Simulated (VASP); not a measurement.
# NbB2 (P6/mmm) in VASP: further runs, part 2 of 3

VASP 6.6.1. The steps go on from the part before.

## (3) Single point, PBEsol

This run uses another cell than the first one, of 8.82 Å³/atom, 1.032 times its volume.

The input, INCAR:

```
SYSTEM = NbB2
  PREC = Accurate
  ENCUT = 520
  EDIFF = 1E-6
  ISMEAR = 0
  SIGMA = 0.1
  LREAL = .FALSE.
  LASPH = .TRUE.
  NELM = 100
  ALGO = Normal
  ISIF = 2
  LWAVE = .FALSE.
  LCHARG = .TRUE.
  GGA = PS
  LELF = .TRUE.
  LVHAR = .TRUE.
  NBANDS = 16
```

The input, KPOINTS:

```
regular mesh
0
G
  18 18 12
  0 0 0
```

The input, POSCAR:

```
NbB2
1.0
    3.0680483369      0.0000000000      0.0000000000
   -1.5340241685      2.6570077998      0.0000000000
    0.0000000000      0.0000000000      3.2476322853
Nb B
1 2
Direct
    0.0000000000      0.0000000000      0.0000000000
    0.3333333333      0.6666666667      0.5000000000
    0.6666666667      0.3333333333      0.5000000000
```

Potentials or basis: VASP PAW PBE potentials, release 64 (Nb_sv, B).

Run with:

```console
cat potpaw_PBE.64/Nb_sv/POTCAR potpaw_PBE.64/B/POTCAR > POTCAR
mpirun -np 1 vasp_std > vasp.out
```

OUTCAR:

```text
SYSTEM = NbB2
   PREC = Accurate
   ENCUT = 520
   EDIFF = 1E-6
   ISMEAR = 0
   LREAL = .FALSE.
   LASPH = .TRUE.
   NELM = 100
   ISIF = 2
   GGA = PS

 ion  position               nearest neighbor table
   1  0.000  0.000  0.000-   2 2.40   3 2.40   2 2.40   3 2.40   3 2.40   3 2.40   2 2.40   2 2.40
                             3 2.40   3 2.40   2 2.40   2 2.40
   2  0.333  0.667  0.500-   3 1.77   3 1.77   3 1.77   1 2.40   1 2.40   1 2.40   1 2.40   1 2.40
                             1 2.40
   3  0.667  0.333  0.500-   2 1.77   2 1.77   2 1.77   1 2.40   1 2.40   1 2.40   1 2.40   1 2.40
                             1 2.40

  LATTYP: Found a hexagonal cell.
 ALAT       =     3.0680483369
 C/A-ratio  =     1.0585336112

  Lattice vectors:

 A1 = (   3.0680483369,   0.0000000000,   0.0000000000)
 A2 = (  -1.5340241685,   2.6570077998,   0.0000000000)
 A3 = (   0.0000000000,   0.0000000000,   3.2476322853)

Analysis of symmetry for initial positions (statically):
=====================================================================
 Subroutine PRICEL returns:
 Original cell was already a primitive cell.

 Routine SETGRP: Setting up the symmetry group for a
 hexagonal supercell.

 Subroutine GETGRP returns: Found 24 space group operations
 (whereof 24 operations were pure point group operations)
 out of a pool of 24 trial point group operations.

The static configuration has the point symmetry D_6h.

Analysis of symmetry for dynamics (positions and initial velocities):
=====================================================================
 Subroutine PRICEL returns:
 Original cell was already a primitive cell.

 Routine SETGRP: Setting up the symmetry group for a
 hexagonal supercell.

 Subroutine GETGRP returns: Found 24 space group operations
 (whereof 24 operations were pure point group operations)
 out of a pool of 24 trial point group operations.

The dynamic configuration has the point symmetry D_6h.

 Subroutine INISYM returns: Found 24 space group operations
 (whereof 24 operations are pure point group operations),
[... 114 lines left out ...]
   EFERMI_NEDOS =   21; number of points for ismear=-14 and -15
   IALGO  =     38    algorithm
   IMIX   =      4    mixing-type and parameters
     AMIX     =   0.40;   BMIX     =  1.00
     AMIX_MAG =   1.60;   BMIX_MAG =  1.00
  volume/ion in A,a.u.               =       8.82        59.55
  Fermi-wavevector in a.u.,A,eV,Ry     =   1.465724  2.769816 29.230016  2.148346
  Thomas-Fermi vector in A             =   2.581546
   LORBIT       =      0    0 simple, 1 ext, 2 COOP (PROOUT), +10 PAW based schemes
   GGA     = PS    functional components
   LHFCALC =     F    Hartree Fock is set to
   AEXX    =    0.0000 exact exchange contribution
   IVDW    =     0    specifies the selected vdW correction
   LEPSILON=     F    determine dielectric tensor
   LRPA    =     F    only Hartree local field effects (RPA)
 non-spin polarized calculation
 Gauss-broadening in eV      SIGMA  =   0.10
  energy-cutoff  :      520.00
  volume of cell :       26.47
 maximum number of plane-waves:       726
 NGX is ok and might be reduce to    24
   NGX = 11   NGY = 11   NGZ = 13

 number of electron      19.0000000 magnetization

 Free energy of the ion-electron system (eV)
  ---------------------------------------------------
  ext. energy  EPLUGINS =         0.00000000
  ---------------------------------------------------
  free energy    TOTEN  =       -27.38392599 eV

  energy without entropy =      -27.37915459  energy(sigma->0) =      -27.38154029

 E-fermi :  13.0980     XC(G=0): -13.3909

 val. band max:       13.0974140408   @ k =   0.3333   0.3333   0.0000
 cond. band min:      13.1057594975   @ k =   0.0556   0.0556   0.2500
 fundamental gap:      0.0083454566
 Fermi energy:        13.0979714763

 k-point     1 :       0.0000    0.0000    0.0000
  band No.  band energies     occupation
      1     -42.5273      2.00000
      2     -18.7489      2.00000
      3     -18.2683      2.00000
      4     -18.2683      2.00000
      5      -1.4819      2.00000
      6       8.4952      2.00000
[... 433 lines left out ...]
      3     -18.6001      2.00000
      4     -18.5231      2.00000
      5       2.0471      2.00000
      6       3.7041      2.00000
[... 8 lines left out ...]
     15      21.6437      0.00000
     16      21.7996      0.00000

 [... further k-points ...]
[... 5 lines left out ...]
  --------------------------------------------------------------------------------------
  -------------------------------------------------------------------------------------
  Total        1.5981868      1.5981868      1.5449363     -0.0000000      0.0000000      0.0000000
  in kB       96.7199882     96.7199882     93.4973488     -0.0000000      0.0000000      0.0000000
  external PRESSURE =      95.6457751 kB  Pullay stress =       0.0000000 kB

 VOLUME and BASIS-vectors are now :
 -----------------------------------------------------------------------------
  energy-cutoff  :      520.00
  volume of cell :       26.47
      direct lattice vectors                 reciprocal lattice vectors
     3.068048337  0.000000000  0.000000000     0.325940106  0.188181608  0.000000000
    -1.534024169  2.657007800  0.000000000     0.000000000  0.376363216  0.000000000
     0.000000000  0.000000000  3.247632285     0.000000000  0.000000000  0.307916633

 POSITION                                       TOTAL-FORCE (eV/Angst)
 -----------------------------------------------------------------------------------
      0.00000      0.00000      0.00000        -0.000000      0.000000      0.000000
     -0.00000      1.77134      1.62382        -0.000000      0.000000      0.000000
      1.53402      0.88567      1.62382         0.000000      0.000000      0.000000
 -----------------------------------------------------------------------------------
    total drift:                               -0.000000      0.000000      0.000000

  FREE ENERGIE OF THE ION-ELECTRON SYSTEM (eV)
  ---------------------------------------------------
  free  energy   TOTEN  =       -27.3839259872 eV

  energy  without entropy=      -27.3791545947  energy(sigma->0) =      -27.38154029
```

OSZICAR:

```text
N       E                     dE             d eps       ncg     rms          rms(c)
DAV:   1     0.137138913267E+03    0.13714E+03   -0.99418E+03  8296   0.117E+03
DAV:   2    -0.246528724069E+02   -0.16179E+03   -0.15652E+03 10272   0.395E+02
DAV:   3    -0.304578730453E+02   -0.58050E+01   -0.57169E+01 13328   0.651E+01
DAV:   4    -0.306378931087E+02   -0.18002E+00   -0.17988E+00 10384   0.105E+01
DAV:   5    -0.306436138074E+02   -0.57207E-02   -0.57195E-02 13544   0.166E+00    0.126E+01
DAV:   6    -0.273671721091E+02    0.32764E+01   -0.11769E+01 13616   0.264E+01    0.325E+00
DAV:   7    -0.273853727489E+02   -0.18201E-01   -0.39853E-01  9616   0.547E+00    0.211E+00
DAV:   8    -0.273847466343E+02    0.62611E-03   -0.61347E-02 15248   0.205E+00    0.276E-01
DAV:   9    -0.273840604399E+02    0.68619E-03   -0.58628E-03 11960   0.721E-01    0.120E-01
DAV:  10    -0.273839358236E+02    0.12462E-03   -0.89357E-04 11440   0.291E-01    0.238E-02
DAV:  11    -0.273839267927E+02    0.90309E-05   -0.54663E-05 11464   0.842E-02    0.136E-02
DAV:  12    -0.273839259872E+02    0.80544E-06   -0.19118E-06  9192   0.137E-02
   1 F= -.27383926E+02 E0= -.27381540E+02  d E =-.477139E-02
```

stdout:

```text
POSCAR found type information on POSCAR NbB
 POSCAR found :  2 types and       3 ions
 scaLAPACK will be used
 -----------------------------------------------------------------------------
|                                                                             |
|                                                                             |
|     You enforced a specific xc type in the INCAR file but a different       |
|     I HOPE YOU KNOW WHAT YOU ARE DOING!                                     |
|                                                                             |
 -----------------------------------------------------------------------------

 LDA part: xc-table for (Slater+PW92), standard interpolation
 POSCAR, INCAR and KPOINTS ok, starting setup
 FFT: planning ... GRIDC
 FFT: planning ... GRID_SOFT
 FFT: planning ... GRID
 WAVECAR not read
 entering main loop
```

Run time: 28 s. Hardware: 1 thread of Intel Xeon 6975P-C (Granite Rapids), shared host; peak memory 0.22 GiB.

What came out:

| Item | Value |
| --- | --- |
| Free energy | -27.3839 eV |
| Pressure | 9.6 GPa |
| Band gap on the k mesh | none (metal or under the smearing width) |

Stress tensor (GPa, compression positive):
```
9.67 0.00 0.00
0.00 9.67 0.00
0.00 0.00 9.35
```

Caveat: the PAW data sets were made with another functional, which shifts forces and pressure a little.

## (4) Single point, PBEsol

This run uses another cell than the first one, of 9.10 Å³/atom, 1.064 times its volume.

The input, INCAR:

```
ALGO     = Normal         # electronic algorithm
EDIFF    = 1E-7           # SCF threshold, eV
ENCUT    = 520            # plane-wave cutoff, eV
GGA      = PS             # functional
ISIF     = 2              # what is computed and relaxed
ISMEAR   = 0              # smearing method
LASPH    = T              # aspherical terms in the spheres
LCHARG   = F              # write CHGCAR
LREAL    = F              # projectors in reciprocal space
LWAVE    = F              # write WAVECAR
NBANDS   = 16             # bands
NELM     = 60             # most SCF steps
PREC     = Accurate       # precision mode
SIGMA    = 0.1            # smearing width, eV
```

The input, KPOINTS:

```
k-points
0
Gamma
  18 18 12
```

The input, POSCAR:

```
NbB2
1.0
    3.0967936318      0.0000000000      0.0000000000
   -1.5483968159      2.6819019554      0.0000000000
    0.0000000000      0.0000000000      3.2862074861
Nb B
1 2
Direct
    0.0000000000      0.0000000000      0.0000000000
    0.3333333333      0.6666666667      0.5000000000
    0.6666666667      0.3333333333      0.5000000000
```

Run with:

```console
cat potpaw_PBE.64/Nb_sv/POTCAR potpaw_PBE.64/B/POTCAR > POTCAR
mpirun -np 1 vasp_std > vasp.out
```

Run time: 29 s. Hardware: 1 thread of Intel Xeon 6975P-C (Granite Rapids), shared host; peak memory 0.22 GiB.

Results (log left out):

```yaml
Free_energy: -27.4079 eV
Pressure: -0.2 GPa
Band_gap_on_the_k_mesh: none (metal or under the smearing width)
```

Stress tensor (GPa, compression positive):
```
-0.09  0.00  0.00
 0.00 -0.09  0.00
 0.00  0.00 -0.36
```

Levels at points of the mesh, in eV from the Fermi level:
| k point | band 7 | band 8 | band 9 | band 10 | band 11 | band 12 |
| --- | --- | --- | --- | --- | --- | --- |
| (0.00, 0.00, 0.00) | -4.45 | -4.38 | -3.12 | 1.25 | 1.25 | 3.22 |
| (0.50, 0.00, 0.00) | -5.25 | -4.57 | -4.31 | 0.32 | 1.75 | 2.54 |
| (0.00, 0.00, 0.50) | -2.04 | -2.04 | -1.90 | -1.90 | -1.22 | -1.22 |
| (0.50, 0.00, 0.50) | -6.38 | -5.92 | -3.47 | 2.24 | 2.94 | 3.54 |

Caveat: the PAW data sets were made with another functional, which shifts forces and pressure a little.

## (5) Single point, PBEsol (the database's cell and atoms)

The input, INCAR:

```
  ALGO = Normal
  EDIFF = 1E-6
  ENCUT = 520
  GGA = PS
  ISIF = 2
  ISMEAR = 0
  LASPH = True
  LCHARG = False
  LREAL = False
  LWAVE = False
  NBANDS = 16
  NELM = 60
  PREC = Accurate
  SIGMA = 0.1
```

KPOINTS is that of step 4.

The input, POSCAR:

```
NbB2
1.0
    3.0860000000      0.0000000000      0.0000000000
   -1.5430000000      2.6725543961      0.0000000000
    0.0000000000      0.0000000000      3.3060000000
Nb B
1 2
Direct
    0.0000000000      0.0000000000      0.0000000000
    0.3333333333      0.6666666667      0.5000000000
    0.6666666667      0.3333333333      0.5000000000
```

Run with:

```console
cat potpaw_PBE.64/Nb_sv/POTCAR potpaw_PBE.64/B/POTCAR > POTCAR
mpirun -np 1 vasp_std > vasp.out
```

Run time: 32 s. Hardware: 1 thread of Intel Xeon 6975P-C (Granite Rapids), shared host; peak memory 0.23 GiB.

Results (log left out):

- Free energy: -27.4060 eV
- Pressure: 0.3 GPa
- Band gap on the k mesh: none (metal or under the smearing width)

Stress tensor (GPa, compression positive):
```
 1.36  0.00  0.00
 0.00  1.36  0.00
 0.00  0.00 -1.81
```

Levels at points of the mesh, in eV from the Fermi level:
```
           k point  band 5  band 6  band 7  band 8  band 9  band 10  band 11  band 12  band 13  band 14
(0.00, 0.00, 0.00)  -14.39   -4.39   -4.37   -4.37   -3.20     1.26     1.26     3.16     3.16     4.30
(0.50, 0.00, 0.00)  -10.63   -9.83   -5.31   -4.56   -4.29     0.31     1.72     2.62     3.23     6.00
(0.00, 0.00, 0.50)  -12.00   -8.70   -1.99   -1.99   -1.80    -1.80    -1.21    -1.21     0.61     4.28
(0.50, 0.00, 0.50)  -11.43   -8.23   -6.33   -5.91   -3.43     2.15     3.00     3.59     5.11     5.17
```

Caveat: the PAW data sets were made with another functional, which shifts forces and pressure a little.

[end of part 2 of 3]
